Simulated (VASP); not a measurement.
# ZnPt (P4/mmm) in VASP: further runs

Runs on ZnPt. Level: r2SCAN. Tasks: single point.

All numbers are computed with VASP 6.6.1; they aren't measurements. Logs are shortened: lines on timing, memory, paths and dates and some standing lists are left out, and cuts for length are marked.

## (1) The cell of the first run

It takes space group P4/mmm (No. 123, tetragonal). Conventional cell: a = 2.751 Å, b = 2.751 Å, c = 3.289 Å, α = 90.00°, β = 90.00°, γ = 90.00°. Within 3.4 Å of Zn (site symmetry 4/mmm) lie 8 Pt at 2.55 Å and 6 Zn at 2.75 to 3.29 Å. Pt (site symmetry 4/mmm) has 8 Zn at 2.55 Å and 6 Pt at 2.75 to 3.29 Å within 3.4 Å.

## (2) Single point, r2SCAN (12.45 Å³/atom)

POSCAR

```
ZnPt
1.0
    2.7509725744      0.0000000000      0.0000000000
    0.0000000000      2.7509725744      0.0000000000
    0.0000000000      0.0000000000      3.2894440273
Zn Pt
1 1
Direct
    0.5000000000      0.5000000000      0.5000000000
    0.0000000000      0.0000000000      0.0000000000
```

INCAR.step1

```
SYSTEM = ZnPt
  PREC = Accurate
  ENCUT = 520
  ISMEAR = 0
  SIGMA = 0.1
  LREAL = .FALSE.
  LASPH = .TRUE.
  NELM = 60
  NBANDS = 18
  GGA = PE
  ALGO = Normal
  EDIFF = 1E-4
  LWAVE = .TRUE.
  LCHARG = .FALSE.
```

INCAR.step2

```
SYSTEM = ZnPt
  PREC = Accurate
  ENCUT = 520
  EDIFF = 1E-6
  ISMEAR = 0
  SIGMA = 0.1
  LREAL = .FALSE.
  LASPH = .TRUE.
  NELM = 60
  ALGO = Normal
  ISIF = 2
  LWAVE = .FALSE.
  LCHARG = .FALSE.
  METAGGA = R2SCAN
  LMIXTAU = .TRUE.
  NBANDS = 18
  ISTART = 1
```

KPOINTS

```
regular mesh
0
G
  14 14 12
  0 0 0
```

Potentials or basis: VASP PAW PBE potentials, release 64 (Zn, Pt).

On the command line:

```sh
> cat potpaw_PBE.64/Zn/POTCAR potpaw_PBE.64/Pt/POTCAR > POTCAR
> cp INCAR.step1 INCAR
> mpirun -np 1 vasp_std > vasp.out
> cp INCAR.step2 INCAR
> mpirun -np 1 vasp_std > vasp.out
```

OUTCAR:

```text
SYSTEM = ZnPt
   PREC = Accurate
   ENCUT = 520
   EDIFF = 1E-6
   ISMEAR = 0
   LREAL = .FALSE.
   LASPH = .TRUE.
   NELM = 60
   ISIF = 2
   METAGGA = R2SCAN
   ISTART = 1

 ion  position               nearest neighbor table
   1  0.500  0.500  0.500-   2 2.55   2 2.55   2 2.55   2 2.55   2 2.55   2 2.55   2 2.55   2 2.55

   2  0.000  0.000  0.000-   1 2.55   1 2.55   1 2.55   1 2.55   1 2.55   1 2.55   1 2.55   1 2.55

  LATTYP: Found a simple tetragonal cell.
 ALAT       =     2.7509725744
 C/A-ratio  =     1.1957385755

  Lattice vectors:

 A1 = (   2.7509725744,   0.0000000000,   0.0000000000)
 A2 = (   0.0000000000,   2.7509725744,   0.0000000000)
 A3 = (   0.0000000000,   0.0000000000,   3.2894440273)

Analysis of symmetry for initial positions (statically):
=====================================================================
 Subroutine PRICEL returns:
 Original cell was already a primitive cell.

 Routine SETGRP: Setting up the symmetry group for a
 simple tetragonal supercell.

 Subroutine GETGRP returns: Found 16 space group operations
 (whereof 16 operations were pure point group operations)
 out of a pool of 16 trial point group operations.

The static configuration has the point symmetry D_4h.

Analysis of symmetry for dynamics (positions and initial velocities):
=====================================================================
 Subroutine PRICEL returns:
 Original cell was already a primitive cell.

 Routine SETGRP: Setting up the symmetry group for a
 simple tetragonal supercell.

 Subroutine GETGRP returns: Found 16 space group operations
 (whereof 16 operations were pure point group operations)
 out of a pool of 16 trial point group operations.

The dynamic configuration has the point symmetry D_4h.

 Subroutine INISYM returns: Found 16 space group operations
 (whereof 16 operations are pure point group operations),
 and found     1 'primitive' translations

----------------------------------------------------------------------------------------

                                     Primitive cell

  volume of cell :      24.8940

  direct lattice vectors                    reciprocal lattice vectors
     2.750972574  0.000000000  0.000000000     0.363507804  0.000000000  0.000000000
     0.000000000  2.750972574  0.000000000     0.000000000  0.363507804  0.000000000
     0.000000000  0.000000000  3.289444027     0.000000000  0.000000000  0.304002741

  length of vectors
     2.750972574  2.750972574  3.289444027     0.363507804  0.363507804  0.304002741

  position of ions in fractional coordinates (direct lattice)
     0.500000000  0.500000000  0.500000000
     0.000000000  0.000000000  0.000000000

  ion indices of the primitive-cell ions
   primitive index   ion index
                 1           1
                 2           2

----------------------------------------------------------------------------------------

 KPOINTS: regular mesh

Automatic generation of k-mesh.
 Grid dimensions read from file:
 generate k-points for:   14   14   12

 Generating k-lattice:

  Cartesian coordinates                     Fractional coordinates (reciprocal lattice)
     0.025964843  0.000000000  0.000000000     0.071428571  0.000000000  0.000000000
     0.000000000  0.025964843  0.000000000     0.000000000  0.071428571  0.000000000
     0.000000000  0.000000000  0.025333562     0.000000000  0.000000000  0.083333333

  Length of vectors
     0.025964843  0.025964843  0.025333562

  Shift w.r.t. Gamma in fractional coordinates (k-lattice)
     0.000000000  0.000000000  0.000000000

 Subroutine IBZKPT returns following result:
 ===========================================

 Found    252 irreducible k-points:

 Following reciprocal coordinates:
            Coordinates               Weight
  0.000000  0.000000  0.000000      1.000000
  0.071429  0.000000  0.000000      4.000000
  0.142857  0.000000  0.000000      4.000000
  0.214286  0.000000  0.000000      4.000000
  0.285714  0.000000  0.000000      4.000000
  0.357143  0.000000  0.000000      4.000000
[... 16 lines left out ...]
  0.285714  0.214286  0.000000      8.000000
  0.357143  0.214286  0.000000      8.000000
 [... further k-points ...]
   k-points           NKPTS =    252   k-points in BZ     NKDIM =    252   number of bands    NBANDS=     18
   number of dos      NEDOS =    301   number of ions     NIONS =      2
   total plane-waves  NPLWV =   9600
   dimension x,y,z NGX =    20 NGY =   20 NGZ =   24
   dimension x,y,z NGXF=    40 NGYF=   40 NGZF=   48
   ions per type =               1   1
   NGX,Y,Z   is equivalent  to a cutoff of  12.09, 12.09, 12.13 a.u.
   NGXF,Y,Z  is equivalent  to a cutoff of  24.17, 24.17, 24.26 a.u.
 SYSTEM =  ZnPt
   PREC   = accura    normal or accurate (medium, high low for compatibility)
   ISTART =      1    job   : 0-new  1-cont  2-samecut
   ICHARG =      0    charge: 1-file 2-atom 10-const
   ISPIN  =      1    spin polarized calculation?
   LNONCOLLINEAR =      F non collinear calculations
   LSORBIT =      F    spin-orbit coupling
   LASPH  =      T    aspherical Exc in radial PAW
   ENCUT  =  520.0 eV  38.22 Ry    6.18 a.u.   5.11  5.11  6.12*2*pi/ulx,y,z
   NELM   =     60;   NELMIN=  2; NELMDL=  0     # of ELM steps
   EDIFF  = 0.1E-05   stopping-criterion for ELM
   LREAL  =      F    real-space projection
[... 7 lines left out ...]
   TEBEG  =    0.0;   TEEND  =   0.0 temperature during run
   PSTRESS=    0.0 pullay stress
   NELECT =      22.0000    total number of electrons
   NUPDOWN=      -1.0000    fix difference up-down
   EMIN   =  10.00;   EMAX   =-10.00  energy-range for DOS
   EFERMI =   0.00;   METHOD = LEGACY
   ISMEAR =     0;   SIGMA  =   0.10  broadening in eV -4-tet -1-fermi 0-gaus
   EFERMI_NEDOS =   21; number of points for ismear=-14 and -15
   IALGO  =     38    algorithm
   IMIX   =      4    mixing-type and parameters
     AMIX     =   0.40;   BMIX     =  1.00
     AMIX_MAG =   1.60;   BMIX_MAG =  1.00
  volume/ion in A,a.u.               =      12.45        84.00
  Fermi-wavevector in a.u.,A,eV,Ry     =   1.571028  2.968813 33.580953  2.468130
  Thomas-Fermi vector in A             =   2.672674
   LORBIT       =      0    0 simple, 1 ext, 2 COOP (PROOUT), +10 PAW based schemes
   METAGGA = R2SCAN    functional components
   LHFCALC =     F    Hartree Fock is set to
   AEXX    =    0.0000 exact exchange contribution
   IVDW    =     0    specifies the selected vdW correction
   LEPSILON=     F    determine dielectric tensor
   LRPA    =     F    only Hartree local field effects (RPA)
 non-spin polarized calculation
 Gauss-broadening in eV      SIGMA  =   0.10
  energy-cutoff  :      520.00
  volume of cell :       24.89
 maximum number of plane-waves:       688
   NGX = 11   NGY = 11   NGZ = 13

 number of electron      21.9999959 magnetization

 Free energy of the ion-electron system (eV)
  ---------------------------------------------------
  ext. energy  EPLUGINS =         0.00000000
  ---------------------------------------------------
  free energy    TOTEN  =       -61.30689617 eV

  energy without entropy =      -61.30538798  energy(sigma->0) =      -61.30614208

 E-fermi :   9.2952     XC(G=0): -14.9599

 val. band max:        9.2894801262   @ k =   0.4286   0.0714   0.4167
 cond. band min:       9.3640036453   @ k =   0.2857   0.2143   0.5000
 fundamental gap:      0.0745235191
 Fermi energy:         9.2952413083

 k-point     1 :       0.0000    0.0000    0.0000
  band No.  band energies     occupation
      1      -2.9452      2.00000
      2       0.2995      2.00000
      3       0.4197      2.00000
      4       1.5675      2.00000
      5       1.5675      2.00000
      6       1.8985      2.00000
[... 10 lines left out ...]
     17      27.0948      0.00000
     18      27.9784      0.00000

 k-point     2 :       0.0714    0.0000    0.0000
  band No.  band energies     occupation
      1      -2.8138      2.00000
      2       0.3489      2.00000
      3       0.4648      2.00000
      4       1.5562      2.00000
      5       1.5815      2.00000
      6       1.8863      2.00000
[... 10 lines left out ...]
     17      27.7342      0.00000
     18      28.0972      0.00000

 k-point     3 :       0.1429    0.0000    0.0000
  band No.  band energies     occupation
      1      -2.4294      2.00000
      2       0.4755      2.00000
      3       0.6025      2.00000
      4       1.5255      2.00000
      5       1.6209      2.00000
      6       1.8526      2.00000
[... 10 lines left out ...]
     17      28.3306      0.00000
     18      29.8615      0.00000

 k-point     4 :       0.2143    0.0000    0.0000
  band No.  band energies     occupation
      1      -1.8204      2.00000
      2       0.6430      2.00000
      3       0.8152      2.00000
      4       1.4845      2.00000
      5       1.6788      2.00000
      6       1.8050      2.00000
[... 10 lines left out ...]
     17      28.2025      0.00000
     18      30.9713      0.00000

 k-point     5 :       0.2857    0.0000    0.0000
  band No.  band energies     occupation
      1      -1.0357      2.00000
      2       0.8278      2.00000
      3       1.0515      2.00000
      4       1.4444      2.00000
      5       1.7445      2.00000
      6       1.7538      2.00000
[... 10 lines left out ...]
     17      27.2074      0.00000
     18      30.1321      0.00000

 k-point     6 :       0.3571    0.0000    0.0000
  band No.  band energies     occupation
      1      -0.1572      2.00000
      2       1.0001      2.00000
      3       1.2583      2.00000
      4       1.4143      2.00000
      5       1.7091      2.00000
      6       1.8050      2.00000
[... 10 lines left out ...]
     17      25.6625      0.00000
     18      28.0890      0.00000

 k-point     7 :       0.4286    0.0000    0.0000
  band No.  band energies     occupation
      1       0.6543      2.00000
      2       1.1289      2.00000
      3       1.3796      2.00000
      4       1.3977      2.00000
      5       1.6791      2.00000
      6       1.8477      2.00000
[... 10 lines left out ...]
     17      24.9636      0.00000
     18      26.2661      0.00000

 k-point     8 :       0.5000    0.0000    0.0000
  band No.  band energies     occupation
      1       1.0320      2.00000
      2       1.2201      2.00000
      3       1.3645      2.00000
      4       1.3928      2.00000
      5       1.6686      2.00000
      6       1.8630      2.00000
[... 10 lines left out ...]
     17      25.3228      0.00000
     18      26.4546      0.00000
[... 229 lines left out ...]
     17      25.8039      0.00000
     18      26.7444      0.00000

 k-point    20 :       0.4286    0.1429    0.0000
  band No.  band energies     occupation
      1       0.6883      2.00000
      2       1.1525      2.00000
      3       1.2476      2.00000
      4       1.2872      2.00000
      5       1.5441      2.00000
      6       2.1636      2.00000
[... 10 lines left out ...]
     17      23.8084      0.00000
     18      26.6866      0.00000

 k-point    21 :       0.5000    0.1429    0.0000
  band No.  band energies     occupation
      1       0.9287      2.00000
      2       1.1290      2.00000
      3       1.2540      2.00000
      4       1.2957      2.00000
      5       1.5100      2.00000
      6       2.4049      2.00000
[... 10 lines left out ...]
     17      22.4764      0.00000
     18      26.7205      0.00000

 k-point    22 :       0.2143    0.2143    0.0000
  band No.  band energies     occupation
      1      -0.8399      2.00000
      2       0.8747      2.00000
      3       1.1152      2.00000
      4       1.2288      2.00000
      5       1.6525      2.00000
      6       1.7636      2.00000
[... 10 lines left out ...]
     17      28.3686      0.00000
     18      28.5835      0.00000

 k-point    23 :       0.2857    0.2143    0.0000
  band No.  band energies     occupation
      1      -0.2498      2.00000
      2       0.9363      2.00000
      3       1.1413      2.00000
      4       1.3080      2.00000
      5       1.5558      2.00000
      6       1.8587      2.00000
[... 10 lines left out ...]
     17      26.9671      0.00000
     18      27.4426      0.00000

 k-point    24 :       0.3571    0.2143    0.0000
  band No.  band energies     occupation
      1       0.2634      2.00000
      2       0.9594      2.00000
      3       1.0908      2.00000
      4       1.4258      2.00000
      5       1.4440      2.00000
      6       2.1792      2.00000
[... 10 lines left out ...]
     17      25.3395      0.00000
     18      26.6911      0.00000

 [... further k-points ...]
[... 5 lines left out ...]
  --------------------------------------------------------------------------------------
  -------------------------------------------------------------------------------------
  Total        5.6841125      5.6841125      5.7145503      0.0000000      0.0000000      0.0000000
  in kB      365.8290787    365.8290787    367.7880543      0.0000000      0.0000000      0.0000000
  external PRESSURE =     366.4820706 kB  Pullay stress =       0.0000000 kB

 VOLUME and BASIS-vectors are now :
 -----------------------------------------------------------------------------
  energy-cutoff  :      520.00
  volume of cell :       24.89
      direct lattice vectors                 reciprocal lattice vectors
     2.750972574  0.000000000  0.000000000     0.363507804  0.000000000  0.000000000
     0.000000000  2.750972574  0.000000000     0.000000000  0.363507804  0.000000000
     0.000000000  0.000000000  3.289444027     0.000000000  0.000000000  0.304002741

 POSITION                                       TOTAL-FORCE (eV/Angst)
 -----------------------------------------------------------------------------------
      1.37549      1.37549      1.64472         0.000000      0.000000      0.000000
      0.00000      0.00000      0.00000         0.000000      0.000000      0.000000
 -----------------------------------------------------------------------------------
    total drift:                               -0.000000      0.000000      0.000000

  FREE ENERGIE OF THE ION-ELECTRON SYSTEM (eV)
  ---------------------------------------------------
  free  energy   TOTEN  =       -61.3068961731 eV

  energy  without entropy=      -61.3053879836  energy(sigma->0) =      -61.30614208
```

Wall time 3.3 min (1 thread of Intel Xeon 6975P-C (Granite Rapids), shared host); peak memory 0.23 GiB.

What came out:

| Item | Value |
| --- | --- |
| Free energy | -61.3069 eV |
| Pressure | 36.6 GPa |
| Band gap on the k mesh | zero (bands 11 and 12 overlap by 5.69 eV) |

Stress tensor (GPa, compression positive):
```
36.58  0.00  0.00
 0.00 36.58  0.00
 0.00  0.00 36.78
```

Caveat: the cell stands under pressure; the PAW data sets were made with another functional, which shifts forces and pressure a little; spin-orbit coupling is left out, which moves the levels of the heavy elements.

## (3) Single point, r2SCAN (12.87 Å³/atom)

This run uses another cell than the first one, of 12.87 Å³/atom.

POSCAR

```
ZnPt
1.0
    2.7772615067      0.0000000000      0.0000000000
    0.0000000000      2.7772615067      0.0000000000
    0.0000000000      0.0000000000      3.3374916895
Zn Pt
1 1
Direct
    0.5000000000      0.5000000000      0.5000000000
    0.0000000000      0.0000000000      0.0000000000
```

INCAR.step1

```
SYSTEM = ZnPt
PREC = Accurate ; ENCUT = 520
ISMEAR = 0 ; SIGMA = 0.1
LREAL = .False. ; LASPH = .True.
NELM = 100 ; NBANDS = 18
GGA = PE ; ALGO = Normal
EDIFF = 1E-4 ; LWAVE = .True.
LCHARG = .False.
```

INCAR.step2

```
SYSTEM = ZnPt
PREC = Accurate ; ENCUT = 520
EDIFF = 1E-6 ; ISMEAR = 0
SIGMA = 0.1 ; LREAL = .False.
LASPH = .True. ; NELM = 100
ALGO = Normal ; ISIF = 2
LWAVE = .False. ; LCHARG = .True.
METAGGA = R2SCAN ; LMIXTAU = .True.
LELF = .True. ; LVHAR = .True.
NBANDS = 18 ; ISTART = 1
```

KPOINTS

```
regular mesh
0
Gamma
  14 14 12
  0 0 0
```

Potentials or basis: VASP PAW PBE potentials, release 64 (Zn, Pt).

On the command line:

```sh
> cat potpaw_PBE.64/Zn/POTCAR potpaw_PBE.64/Pt/POTCAR > POTCAR
> cp INCAR.step1 INCAR
> mpirun -np 1 vasp_std > vasp.out
> cp INCAR.step2 INCAR
> mpirun -np 1 vasp_std > vasp.out
```

It took 4.2 min on 1 thread of Intel Xeon 6975P-C (Granite Rapids), shared host; peak memory 0.25 GiB.

It converged, with:

```yaml
Free_energy: -61.4686 eV
Pressure: 25.2 GPa
Band_gap_on_the_k_mesh: zero (bands 11 and 12 overlap by 5.62 eV)
```

Levels at points of the mesh, in eV from the Fermi level:
```
           k point  band 7  band 8  band 9  band 10  band 11  band 12  band 13  band 14  band 15  band 16
(0.00, 0.00, 0.00)   -5.32   -4.59   -1.76    -1.76    -1.19     2.93     9.08     9.08    11.09    16.49
(0.50, 0.00, 0.00)   -5.18   -5.07   -4.55    -3.30    -1.94     1.42    10.19    11.02    13.38    14.69
(0.50, 0.50, 0.00)   -3.09   -2.91   -2.91    -0.79    -0.79     0.27     5.95     7.01    10.31    13.22
(0.00, 0.00, 0.50)   -6.38   -5.91   -2.99    -2.99    -2.07    -1.30    12.97    15.22    15.44    15.44
(0.50, 0.00, 0.50)   -4.82   -2.50   -2.32    -1.88    -1.70    -1.30     3.81     5.47    15.04    16.25
(0.50, 0.50, 0.50)   -6.21   -6.21   -1.42     0.29     3.53     5.59     5.59     5.91     8.23     8.23
```

Caveat: the cell stands under pressure; the PAW data sets were made with another functional, which shifts forces and pressure a little; spin-orbit coupling is left out, which moves the levels of the heavy elements.

(Continued in part 2 of 2.)

The gap in the log of VASP goes by the Fermi energy; the results here count the filled bands.